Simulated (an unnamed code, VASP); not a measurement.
# TePb: VASP beside the unnamed code, part 2 of 2

Wanted: the spread between two codes on one cell, functional and k mesh. The structure shown is the end of the unnamed-code relaxation below.

VASP 6.6.1 and the unnamed code.

So far: The structure; the unnamed code: relaxation, HSE06.

## Step 3: VASP: single point, HSE06

Level of this step: HSE06; plane waves and PAW (Te, Pb_d) (VASP).

The same cell, functional and mesh now go to VASP, with its own data sets.

Lines of VASP's logs that name or quote its potential files are left out.

The run reads the wave functions of an earlier VASP run, which isn't shown here.

Contents of INCAR:

```
SYSTEM = TePb
PREC = Accurate
ENCUT = 400
EDIFF = 1E-06
NELM = 100
ISMEAR = 0
SIGMA = 0.01
LREAL = .FALSE.
ALGO = Normal
LHFCALC = .TRUE.
AEXX = 0.25
GGA = PE
HFSCREEN = 0.208
LASPH = .TRUE.
NBANDS = 16
PRECFOCK = Fast
LORBIT = 11
LWAVE = .FALSE.
LCHARG = .FALSE.
KPAR = 16
ISIF = 2
```

Contents of POSCAR:

```
TePb
1.0
    0.0000000000      3.2589739892      3.2589739892
    3.2589739892      0.0000000000      3.2589739892
    3.2589739892      3.2589739892      0.0000000000
Te Pb
1 1
Direct
    0.5000000000      0.5000000000      0.5000000000
    0.0000000000      0.0000000000      0.0000000000
```

Contents of KPOINTS:

```
Automatic mesh
0
Gamma
6 6 6
0 0 0
```

Potentials, in the order of the species: Te and Pb_d (PBE family, release 64).

On the command line:

```console
> mpirun -np 16 vasp_std
```

Numbers of over 12 decimals in the logs are rounded to 6 here.

What it wrote:

```text
[banner, memory and clock lines left out]
running   16 mpi-ranks, on    1 nodes
 distrk:  each k-point on    1 cores,   16 groups
 distr:  one band on    1 cores,    1 groups

 POSCAR found type information on POSCAR TePb
 POSCAR found :  2 types and       2 ions
|                                                                             |
|           W    W    AA    RRRRR   N    N  II  N    N   GGGG   !!!           |
|           W    W   A  A   R    R  NN   N  II  NN   N  G    G  !!!           |
|           W    W  A    A  R    R  N N  N  II  N N  N  G       !!!           |
|           W WW W  AAAAAA  RRRRR   N  N N  II  N  N N  G  GGG   !            |
|           WW  WW  A    A  R   R   N   NN  II  N   NN  G    G                |
|           W    W  A    A  R    R  N    N  II  N    N   GGGG   !!!           |
|                                                                             |
|     For optimal performance we recommend to set                             |
|       NCORE = 2 up to number-of-cores-per-socket                            |
|     NCORE specifies how many cores store one orbital (NPAR=cpu/NCORE).      |
|     This setting can greatly improve the performance of VASP for DFT.       |
|     The default, NCORE=1 might be grossly inefficient on modern             |
|     multi-core architectures or massively parallel machines. Do your        |
|     Unfortunately you need to use the default for GW and RPA                |
|     calculations (for HF NCORE is supported but not extensively tested      |
|     yet).                                                                   |
|                                                                             |

 LDA part: xc-table for (Slater+PW92), standard interpolation
 found WAVECAR, reading the header
 POSCAR, INCAR and KPOINTS ok, starting setup
 FFT: planning ... GRIDC
 FFT: planning ... GRID_SOFT
 FFT: planning ... GRID
 reading WAVECAR
 the WAVECAR file was read successfully
 initial charge from wavefunction
 entering main loop
       N       E                     dE             d eps       ncg     rms          rms(c)
DAV:   1    -0.897114577324E+01   -0.89711E+01   -0.11616E+00   528   0.993E+00    0.909E+00
DAV:   2    -0.897838820529E+01   -0.72424E-02   -0.35885E-02   624   0.130E+00    0.584E+00
DAV:   3    -0.897688137224E+01    0.15068E-02   -0.25450E-03   728   0.523E-01    0.358E+00
DAV:   4    -0.897653754688E+01    0.34383E-03   -0.73239E-04   656   0.240E-01    0.215E+00
DAV:   5    -0.897647990285E+01    0.57644E-04   -0.15962E-04   672   0.115E-01    0.130E+00
DAV:   6    -0.897645736060E+01    0.22542E-04   -0.18418E-05   664   0.498E-02    0.780E-01
DAV:   7    -0.897645136207E+01    0.59985E-05   -0.53074E-06   616   0.236E-02    0.464E-01
DAV:   8    -0.897644970139E+01    0.16607E-05   -0.19534E-06   616   0.114E-02    0.276E-01
DAV:   9    -0.897645049828E+01   -0.79689E-06   -0.58885E-07   368   0.608E-03
   1 F= -.89764505E+01 E0= -.89764505E+01  d E =-.956187E-85
```

From OUTCAR (step 3):

```text
ion  position               nearest neighbor table
   1  0.500  0.500  0.500-   2 3.26   2 3.26   2 3.26   2 3.26   2 3.26   2 3.26
   2  0.000  0.000  0.000-   1 3.26   1 3.26   1 3.26   1 3.26   1 3.26   1 3.26

  LATTYP: Found a face centered cubic cell.
 ALAT       =     6.5179479784

 Subroutine GETGRP returns: Found 48 space group operations
 (whereof 48 operations were pure point group operations)

The static configuration has the point symmetry O_h .

 Found     16 irreducible k-points:

   k-points           NKPTS =     16   k-points in BZ     NKDIM =    216   number of bands    NBANDS=     16

   dimension x,y,z NGX =    30 NGY =   30 NGZ =   30
   dimension x,y,z NGXF=    60 NGYF=   60 NGZF=   60

   ENCUT  =  400.0 eV  29.40 Ry    5.42 a.u.   7.52  7.52  7.52*2*pi/ulx,y,z

   NELECT =      20.0000    total number of electrons

 k-points in reciprocal lattice and weights: Automatic mesh
   0.00000000  0.00000000  0.00000000       0.005
   0.16666667  0.00000000  0.00000000       0.037
   0.33333333  0.00000000  0.00000000       0.037
   0.50000000  0.00000000  0.00000000       0.019
   0.16666667  0.16666667  0.00000000       0.028
   0.33333333  0.16666667  0.00000000       0.111
   0.50000000  0.16666667  0.00000000       0.111
  -0.33333333  0.16666667  0.00000000       0.111
  -0.16666667  0.16666667  0.00000000       0.056
[...]
-0.33333333  0.33333333  0.16666667       0.111
  -0.33333333  0.50000000  0.16666667       0.056

  exchange ACFDT corr.  =         0.00000000  see jH, gK, PRB 81, 115126

 average (electrostatic) potential at core
       1 -84.6019       2 -86.2734

 E-fermi :   5.1517

 k-point     1 :       0.0000    0.0000    0.0000
  band No.  band energies     occupation
    ...
      6      -8.0277      2.00000
      7      -0.9774      2.00000
      8       3.5385      2.00000
      9       3.5385      2.00000
     10       3.5385      2.00000
     11       9.7473      0.00000
     12       9.7473      0.00000
     13       9.7473      0.00000
     14      11.4461      0.00000
     15      11.4461      0.00000
    ...

 k-point     2 :       0.1667    0.0000    0.0000
  band No.  band energies     occupation
    ...
      6      -7.7749      2.00000
      7      -1.7838      2.00000
      8       3.6141      2.00000
      9       3.6141      2.00000
     10       3.9840      2.00000
     11       8.4436      0.00000
     12       8.7171      0.00000
     13       8.7171      0.00000
     14      11.3173      0.00000
     15      11.9818      0.00000
    ...

 k-point     3 :       0.3333    0.0000    0.0000
  band No.  band energies     occupation
    ...
      6      -7.0883      2.00000
      7      -3.3082      2.00000
      8       3.8307      2.00000
      9       3.8307      2.00000
     10       4.6380      2.00000
     11       6.8936      0.00000
     12       7.3352      0.00000
     13       7.3352      0.00000
     14      12.2938      0.00000
     15      13.4104      0.00000
    ...

  Total       -0.0764242     -0.0764242     -0.0764242      0.0000000      0.0000000      0.0000000
  in kB       -1.7687588     -1.7687588     -1.7687588      0.0000000      0.0000000      0.0000000
  external PRESSURE =      -1.7687588 kB  Pullay stress =       0.0000000 kB

  energy-cutoff  :      400.00
  volume of cell :       69.23
      direct lattice vectors                 reciprocal lattice vectors
     0.000000000  3.258973989  3.258973989    -0.153422519  0.153422519  0.153422519
     3.258973989  0.000000000  3.258973989     0.153422519 -0.153422519  0.153422519
     3.258973989  3.258973989  0.000000000     0.153422519  0.153422519 -0.153422519

 POSITION                                       TOTAL-FORCE (eV/Angst)
 -----------------------------------------------------------------------------------
      3.25897      3.25897      3.25897        -0.000000      0.000000     -0.000000
      0.00000      0.00000      0.00000         0.000000     -0.000000      0.000000
 -----------------------------------------------------------------------------------
    total drift:                                0.000001      0.000000     -0.000000

  FREE ENERGIE OF THE ION-ELECTRON SYSTEM (eV)
  ---------------------------------------------------
  free  energy   TOTEN  =        -8.9764504983 eV

  energy  without entropy=       -8.9764504983  energy(sigma->0) =       -8.97645050

 total charge
# of ion       s       p       d       tot
------------------------------------------
    1        1.332   2.150   0.015   3.497
    2        1.494   0.524   9.836  11.854
--------------------------------------------------
tot          2.826   2.673   9.852  15.351

[... 3 further parts left out ...]
```

The run ends at a pressure of -0.18 GPa.

## Step 4: Comparison

Known differences besides the potentials themselves: exact exchange at q = 0 is treated differently, which shows on coarse meshes; VASP keeps PBE cores, the unnamed code makes them for the functional; fixed occupations in the unnamed code, narrow Gaussian smearing in VASP; the data sets hold 30 valence electrons in the unnamed code (on its default PAW (the set named soft_2) files) and 20 in VASP; the cutoff is 420 eV in the unnamed code and 400 eV in VASP; the unnamed code's pressure holds a Pulay correction, VASP's none; VASP takes a coarser grid for exact exchange (PRECFOCK = Fast). Total energies have different zeros and are not compared.

The two programs side by side:

```
              quantity  unnamed  VASP  difference
        pressure (GPa)    0.00  -0.18       +0.18
gap on the k mesh (eV)   1.179  1.142      +0.037
```

A gap on the mesh is an upper bound, since the band edges may lie between its points; neither run holds spin-orbit coupling, which can move the band edges of a compound of Pb.

## Step 5: What came out

| Quantity | Value |
| --- | --- |
| difference in gap on the k mesh (single point, HSE06) | 0.037 eV |

**Reading.** The difference in gap on the k mesh is 0.037 eV (single point, HSE06), within the 0.08 eV picked in this series as the mark of a large difference. The data sets hold unlike numbers of valence electrons (30 in the unnamed code and 20 in VASP), so part of the differences may come from the potentials. 1 further pair of this series is not shown here. Such differences can come from data sets, numerical settings and the points named under the comparisons, not from the functional's error against experiment.

[Lines on the potential files, build, host, timing and source positions are cut from VASP's logs without a mark.]

[Logs are printed without paths, hosts, clocks, repeated set-up lines and the standing remarks that a program may print on its own settings, such as how far it seeks lower states.]

[Hosts, paths, dates, database ids (printed as entryN), source tags and the programs' standing remarks are cut or masked in the printed files.]

[VASP runs that did not converge can be left out without a line of their own.]
